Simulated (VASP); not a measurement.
# The (1 0 0) face of GaNi: what the settings do to the work function, part 4 of 6

Aim: find which settings matter for a slab model of the (1 0 0) face of GaNi, and what they cost. The start is a cell from a database of measured crystal structures.

VASP 6.6.1, plane waves and PAW; the level of theory is named at each step.

So far. Step 5 (Another mesh, mesh points along a 12, k-mesh 12×12×1): Against the base run its depth below the vacuum changes by -0.07 eV and the energy by +0.5 meV an atom. Step 9 (Another vacuum, vacuum width 24): Against the base run its depth below the vacuum changes by -0.00 eV and the energy by +0.1 meV an atom.

The database entry behind the starting cell differs from later determinations by our own check (about 0.2 % long), so it need not match the best structure at ambient conditions.

## 11. A lower cutoff, ENCUT 270

Level of this step: PBEsol, spin-polarised from a ferromagnetic start; plane waves and PAW (Ga_d, Ni_pv) (VASP).

A lower cutoff is cheaper, and the test is whether a potential difference survives it better than the total energy.

Input file INCAR:

```
SYSTEM = Ga4Ni3
PREC = Normal
ENCUT = 270
EDIFF = 1E-06
NELM = 120
ISMEAR = 0
SIGMA = 0.05
LREAL = .FALSE.
ALGO = Normal
GGA = PS
NBANDS = 65
ISPIN = 2
MAGMOM = 0 0 0 0 1 1 1
LMAXMIX = 4
LORBIT = 11
LWAVE = .FALSE.
LCHARG = .FALSE.
KPAR = 4
IDIPOL = 3
LDIPOL = .TRUE.
DIPOL = 0.5 0.5 0.5
LVHAR = .TRUE.
LVACPOTAV = .TRUE.
```

Input file POSCAR:

```
Ga4Ni3
1.0
    2.8860000000      0.0000000000      0.0000000000
    0.0000000000      2.8860000000      0.0000000000
    0.0000000000      0.0000000000     23.6580000000
Ga Ni
4 3
Direct
    0.0000000000      0.0000000000      0.3170175000
    0.0000000000      0.0000000000      0.4390058300
    0.0000000000      0.0000000000      0.5609941700
    0.0000000000      0.0000000000      0.6829825000
    0.5000000000      0.5000000000      0.3780116700
    0.5000000000      0.5000000000      0.5000000000
    0.5000000000      0.5000000000      0.6219883300
```

Input file KPOINTS:

```
Automatic mesh
0
Gamma
9 9 1
0 0 0
```

PAW data sets: Ga_d and Ni_pv (PBE family, release 64).

On the command line:

```console
> mpirun -np 4 vasp_std
```

The program printed:

```text
[... set-up lines as in an earlier step ...]
 entering main loop
       N       E                     dE             d eps       ncg     rms          rms(c)
DAV:   1     0.906897287385E+03    0.90690E+03   -0.42442E+04  5261   0.165E+03
DAV:   2     0.805612219827E+02   -0.82634E+03   -0.79156E+03  4124   0.570E+02
DAV:   3    -0.288136312926E+02   -0.10937E+03   -0.10602E+03  4390   0.162E+02
DAV:   4    -0.339510661202E+02   -0.51374E+01   -0.51011E+01  4536   0.388E+01
[...]
DAV:  30    -0.290785972765E+02   -0.45275E-05   -0.35195E-07  2556   0.492E-03    0.798E-04
DAV:  31    -0.290785985946E+02   -0.13181E-05   -0.14031E-07  2551   0.250E-03    0.320E-04
DAV:  32    -0.290785992387E+02   -0.64413E-06   -0.73364E-08  2449   0.170E-03
 [... a notice as in an earlier step ...]

   1 F= -.29078599E+02 E0= -.29075494E+02  d E =-.621007E-02  mag=    -0.0001
 [... a notice as in an earlier step ...]
```

It took 21 s on 4 MPI ranks of Intel Xeon 6975P-C (Granite Rapids), shared host; peak memory 0.87 GiB; 80 s of CPU time.

OUTCAR, selected parts (step 11):

```text
  Total      -81.9847117    -81.9847117    -79.0837254      0.0000000     -0.0000000      0.0000000
  in kB     -666.6114596   -666.6114596   -643.0237601      0.0000000     -0.0000000      0.0000000
  external PRESSURE =    -658.7488931 kB  Pullay stress =       0.0000000 kB

 POSITION                                       TOTAL-FORCE (eV/Angst)
 -----------------------------------------------------------------------------------
      0.00000      0.00000      7.50000         0.000000     -0.000000     -0.083517
      0.00000      0.00000     10.38600         0.000000     -0.000000     -0.030333
      0.00000      0.00000     13.27200         0.000000     -0.000000      0.030333
      0.00000      0.00000     16.15800        -0.000000     -0.000000      0.083517
      1.44300      1.44300      8.94300         0.000000      0.000000      0.008014
      1.44300      1.44300     11.82900         0.000000     -0.000000      0.000000
      1.44300      1.44300     14.71500        -0.000000      0.000000     -0.008014
 -----------------------------------------------------------------------------------
    total drift:                                0.000000      0.000000      0.000000

  FREE ENERGIE OF THE ION-ELECTRON SYSTEM (eV)
  ---------------------------------------------------
  free  energy   TOTEN  =       -29.0785992387 eV

  energy  without entropy=      -29.0723891651  energy(sigma->0) =      -29.07549420

 magnetization (x)
# of ion       s       p       d       tot
------------------------------------------
    1       -0.000  -0.000  -0.000  -0.000
    2       -0.000  -0.000   0.000  -0.000
    3       -0.000  -0.000   0.000  -0.000
    4       -0.000  -0.000  -0.000  -0.000
    5       -0.000  -0.000  -0.000  -0.000
    6       -0.000  -0.000  -0.000  -0.000
    7       -0.000  -0.000  -0.000  -0.000
--------------------------------------------------
tot         -0.000  -0.000  -0.000  -0.000

[... 1 part as in an earlier step ...]

[... 2 further parts left out ...]
[key lines of the parts left out:]
E-fermi :   1.1985
```

This step gave:

- electronic cycles: 32
- free energy (TOTEN): -29.08 eV
- energy at zero smearing: -29.08 eV
- Fermi energy: 1.198 eV
- highest filled level below the vacuum: 4.505 eV

Against the base run its depth below the vacuum changes by +0.05 eV and the energy by +567.1 meV an atom. The program printed no vacuum level, so the number is read from the planar average a third of the way across the gap.

## 12. A lower cutoff, ENCUT 360

Edit INCAR of step 11 so:

```diff
@@ -2,3 +2,3 @@
 PREC = Normal
-ENCUT = 270
+ENCUT = 360
 EDIFF = 1E-06
```

POSCAR is that of step 11.

KPOINTS is that of step 11.

On the command line:

```console
> mpirun -np 4 vasp_std
```

The program printed:

```text
[... set-up lines as in an earlier step ...]
 entering main loop
       N       E                     dE             d eps       ncg     rms          rms(c)
DAV:   1     0.106639320264E+04    0.10664E+04   -0.47513E+04  5149   0.198E+03
DAV:   2     0.112314698549E+03   -0.95408E+03   -0.91550E+03  3932   0.678E+02
DAV:   3    -0.283847332520E+02   -0.14070E+03   -0.13626E+03  4471   0.207E+02
DAV:   4    -0.359333486102E+02   -0.75486E+01   -0.74979E+01  4559   0.511E+01
[...]
DAV:  31    -0.329302576807E+02   -0.23077E-05   -0.16759E-07  2520   0.258E-03    0.306E-04
DAV:  32    -0.329302593070E+02   -0.16264E-05   -0.11194E-07  2442   0.222E-03    0.147E-04
DAV:  33    -0.329302599454E+02   -0.63842E-06   -0.54679E-08  2487   0.166E-03
 [... a notice as in an earlier step ...]

   1 F= -.32930260E+02 E0= -.32927541E+02  d E =-.543770E-02  mag=    -0.0000
 [... a notice as in an earlier step ...]
```

Wall time 35 s (4 MPI ranks); peak memory 1.1 GiB.

From OUTCAR (step 12):

```text
  Total       -6.9457026     -6.9457026     -4.3288709      0.0000000      0.0000000      0.0000000
  in kB      -56.4749803    -56.4749803    -35.1977205      0.0000000      0.0000000      0.0000000
  external PRESSURE =     -49.3825603 kB  Pullay stress =       0.0000000 kB

 POSITION                                       TOTAL-FORCE (eV/Angst)
 -----------------------------------------------------------------------------------
      0.00000      0.00000      7.50000         0.000000     -0.000000     -0.077086
      0.00000      0.00000     10.38600        -0.000000      0.000000     -0.022046
      0.00000      0.00000     13.27200        -0.000000      0.000000      0.022046
      0.00000      0.00000     16.15800        -0.000000      0.000000      0.077086
      1.44300      1.44300      8.94300        -0.000000      0.000000      0.108513
      1.44300      1.44300     11.82900        -0.000000      0.000000     -0.000000
      1.44300      1.44300     14.71500        -0.000000      0.000000     -0.108513
 -----------------------------------------------------------------------------------
    total drift:                                0.000000      0.000000      0.000000

  FREE ENERGIE OF THE ION-ELECTRON SYSTEM (eV)
  ---------------------------------------------------
  free  energy   TOTEN  =       -32.9302599454 eV

  energy  without entropy=      -32.9248222474  energy(sigma->0) =      -32.92754110

[... 2 parts as in an earlier step ...]

[... 2 further parts left out ...]
[key lines of the parts left out:]
E-fermi :   1.2774
```

This step gave:

| Quantity | Value |
| --- | --- |
| electronic cycles | 33 |
| free energy (TOTEN) | -32.93 eV |
| energy at zero smearing | -32.93 eV |
| Fermi energy | 1.277 eV |
| highest filled level below the vacuum | 4.456 eV |

Against the base run its depth below the vacuum changes by +0.01 eV and the energy by +16.8 meV an atom. The program printed no vacuum level, so the number is read from the planar average a third of the way across the gap.

## 13. Another smearing width, SIGMA 0.02

The width trades sharpness at the Fermi level against the mesh needed.

Edit INCAR of step 12 so:

```diff
@@ -2,3 +2,3 @@
 PREC = Normal
-ENCUT = 360
+ENCUT = 450
 EDIFF = 1E-06
@@ -6,3 +6,3 @@
 ISMEAR = 0
-SIGMA = 0.05
+SIGMA = 0.02
 LREAL = .FALSE.
```

POSCAR is that of step 12.

KPOINTS is that of step 12.

On the command line:

```console
> mpirun -np 4 vasp_std
```

The program printed:

```text
[... set-up lines as in an earlier step ...]
 entering main loop
       N       E                     dE             d eps       ncg     rms          rms(c)
DAV:   1     0.117245103796E+04    0.11725E+04   -0.52008E+04  4973   0.222E+03
DAV:   2     0.130299948389E+03   -0.10422E+04   -0.10009E+04  3916   0.742E+02
DAV:   3    -0.271194704988E+02   -0.15742E+03   -0.15278E+03  4469   0.234E+02
DAV:   4    -0.359792457577E+02   -0.88598E+01   -0.87845E+01  4658   0.571E+01
[...]
DAV:  33    -0.330453334443E+02   -0.22061E-05   -0.29307E-07  2455   0.366E-03    0.399E-04
DAV:  34    -0.330453347133E+02   -0.12690E-05   -0.11786E-07  2496   0.250E-03    0.307E-04
DAV:  35    -0.330453355470E+02   -0.83372E-06   -0.78927E-08  2454   0.187E-03
 [... a notice as in an earlier step ...]

   1 F= -.33045336E+02 E0= -.33044840E+02  d E =-.990398E-03  mag=     0.0596
```

The job ended after 50 s (4 MPI ranks; peak memory 1.4 GiB).

Parts of OUTCAR (step 13):

```text
  Total       -2.8191669     -2.8191669     -0.1628213      0.0000000      0.0000000      0.0000000
  in kB      -22.9224318    -22.9224318     -1.3238879      0.0000000      0.0000000      0.0000000
  external PRESSURE =     -15.7229172 kB  Pullay stress =       0.0000000 kB

 POSITION                                       TOTAL-FORCE (eV/Angst)
 -----------------------------------------------------------------------------------
      0.00000      0.00000      7.50000         0.000000     -0.000000     -0.101331
      0.00000      0.00000     10.38600         0.000000     -0.000000     -0.024878
      0.00000      0.00000     13.27200         0.000000      0.000000      0.024878
      0.00000      0.00000     16.15800         0.000000     -0.000000      0.101331
      1.44300      1.44300      8.94300        -0.000000      0.000000      0.094892
      1.44300      1.44300     11.82900         0.000000     -0.000000      0.000000
      1.44300      1.44300     14.71500        -0.000000     -0.000000     -0.094892
 -----------------------------------------------------------------------------------
    total drift:                                0.000000      0.000000      0.000000

  FREE ENERGIE OF THE ION-ELECTRON SYSTEM (eV)
  ---------------------------------------------------
  free  energy   TOTEN  =       -33.0453355470 eV

  energy  without entropy=      -33.0443451494  energy(sigma->0) =      -33.04484035

 magnetization (x)
# of ion       s       p       d       tot
------------------------------------------
    1        0.004   0.004   0.000   0.009
    2        0.001   0.001  -0.000   0.001
    3        0.001   0.001  -0.000   0.001
    4        0.004   0.004   0.000   0.009
    5        0.000   0.000   0.011   0.012
    6       -0.000   0.000  -0.000  -0.001
    7        0.000   0.000   0.011   0.012
--------------------------------------------------
tot          0.010   0.011   0.022   0.043

[... 2 parts as in an earlier step ...]

[... 1 further part left out ...]
[key lines of the parts left out:]
E-fermi :   1.2783
```

Numbers from this step:

- electronic cycles: 35
- free energy (TOTEN): -33.05 eV
- energy at zero smearing: -33.04 eV
- Fermi energy: 1.278 eV
- moment of the cell, from the last line of the log: 0.0596 μB
- vacuum levels: 5.741, 5.741 eV
- work functions of the upper and lower face: 4.463, 4.463 eV
- highest filled level below the vacuum: 4.463 eV

Against the base run its depth below the vacuum changes by +0.01 eV and the energy by +0.0 meV an atom.

## 14. Another smearing width, SIGMA 0.4

Edit INCAR of step 13 so:

```diff
@@ -6,3 +6,3 @@
 ISMEAR = 0
-SIGMA = 0.02
+SIGMA = 0.4
 LREAL = .FALSE.
```

POSCAR is that of step 13.

KPOINTS is that of step 13.

On the command line:

```console
> mpirun -np 4 vasp_std
```

The program printed:

```text
[... set-up lines as in an earlier step ...]
 entering main loop
       N       E                     dE             d eps       ncg     rms          rms(c)
DAV:   1     0.117234625990E+04    0.11723E+04   -0.52008E+04  4973   0.222E+03
DAV:   2     0.130174165744E+03   -0.10422E+04   -0.10008E+04  3916   0.742E+02
DAV:   3    -0.273452793799E+02   -0.15752E+03   -0.15272E+03  4469   0.234E+02
DAV:   4    -0.362333783350E+02   -0.88881E+01   -0.88088E+01  4658   0.572E+01
[...]
DAV:  29    -0.332299820041E+02   -0.41217E-05   -0.31557E-07  2576   0.342E-03    0.489E-04
DAV:  30    -0.332299835860E+02   -0.15819E-05   -0.21801E-07  2542   0.292E-03    0.310E-04
DAV:  31    -0.332299842458E+02   -0.65984E-06   -0.12863E-07  2512   0.236E-03
 [... a notice as in an earlier step ...]

   1 F= -.33229984E+02 E0= -.33052990E+02  d E =-.353988E+00  mag=    -0.0000
```

Run time: 45 s. Hardware: 4 MPI ranks; peak memory 1.4 GiB; 2.9 min of CPU time.

Parts of OUTCAR (step 14):

```text
  Total       -2.3964890     -2.3964890     -0.2503464      0.0000000      0.0000000      0.0000000
  in kB      -19.4856699    -19.4856699     -2.0355477      0.0000000      0.0000000      0.0000000
  external PRESSURE =     -13.6689625 kB  Pullay stress =       0.0000000 kB

 POSITION                                       TOTAL-FORCE (eV/Angst)
 -----------------------------------------------------------------------------------
      0.00000      0.00000      7.50000         0.000000     -0.000000     -0.034863
      0.00000      0.00000     10.38600        -0.000000      0.000000     -0.090487
      0.00000      0.00000     13.27200        -0.000000     -0.000000      0.090487
      0.00000      0.00000     16.15800        -0.000000      0.000000      0.034863
      1.44300      1.44300      8.94300         0.000000      0.000000      0.043173
      1.44300      1.44300     11.82900        -0.000000      0.000000      0.000000
      1.44300      1.44300     14.71500        -0.000000     -0.000000     -0.043173
 -----------------------------------------------------------------------------------
    total drift:                                0.000000      0.000000      0.000000

  FREE ENERGIE OF THE ION-ELECTRON SYSTEM (eV)
  ---------------------------------------------------
  free  energy   TOTEN  =       -33.2299842458 eV

  energy  without entropy=      -32.8759962762  energy(sigma->0) =      -33.05299026

 magnetization (x)
# of ion       s       p       d       tot
------------------------------------------
    1       -0.000  -0.000  -0.000  -0.000
    2       -0.000   0.000   0.000   0.000
    3       -0.000   0.000   0.000   0.000
    4       -0.000  -0.000  -0.000  -0.000
    5       -0.000  -0.000  -0.000  -0.000
    6       -0.000  -0.000  -0.000  -0.000
    7       -0.000  -0.000  -0.000  -0.000
--------------------------------------------------
tot         -0.000  -0.000  -0.000  -0.000

[... 2 parts as in an earlier step ...]

[... 1 further part left out ...]
[key lines of the parts left out:]
E-fermi :   1.3259
```

This step gave:

```yaml
electronic_cycles: 31
free_energy_toten: -33.23 eV
energy_at_zero_smearing: -33.05 eV
fermi_energy: 1.326 eV
vacuum_levels: 5.727, 5.727 eV
work_functions_of_the_upper_and_lower_face: 4.401, 4.401 eV
highest_filled_level_below_the_vacuum: 4.401 eV
```

Against the base run its depth below the vacuum changes by -0.05 eV and the energy by -1.1 meV an atom.

## 15. The ladder

Times are for 4 MPI ranks of Intel Xeon 6975P-C (Granite Rapids), shared host. The runs compared:

| no. | run | electronic cycles | cutoff used less the lowest (eV) | free energy (TOTEN) (eV) | pressure (GPa) | moment of the cell, from the last line of the log (μB) | time | memory (GiB) |
| --- | --- | --- | --- | --- | --- | --- | --- | --- |
| 1 | base run | 33 | 180 | -33.05 | -1.570 | 0 | 47 s | 1.4 |
| 2 | series over the cutoff | 32 | 0 | -29.08 | -65.87 | -1.00e-4 | 21 s | 0.87 |
| 3 | series over the cutoff | 33 | 90 | -32.93 | -4.938 | 0 | 35 s | 1.1 |
| 4 | series over the smearing | 35 | 180 | -33.05 | -1.572 | 0.0596 | 50 s | 1.4 |
| 5 | series over the smearing | 31 | 180 | -33.23 | -1.367 | 0 | 45 s | 1.4 |

[end of part 4 of 6]

[Lines on the potential files, build, host, timing and source positions are cut from VASP's logs without a mark.]

[Logs are printed without paths, hosts, clocks, repeated set-up lines and the standing remarks that a program may print on its own settings, such as how far it seeks lower states.]

[Hosts, paths, dates, database ids (printed as entryN), source tags and the programs' standing remarks are cut or masked in the printed files.]

[Runs that stopped without an error message from VASP are left out.]

[In band tables of VASP the shares of atoms and orbitals are scaled to a sum of 1 inside the atoms' spheres.]
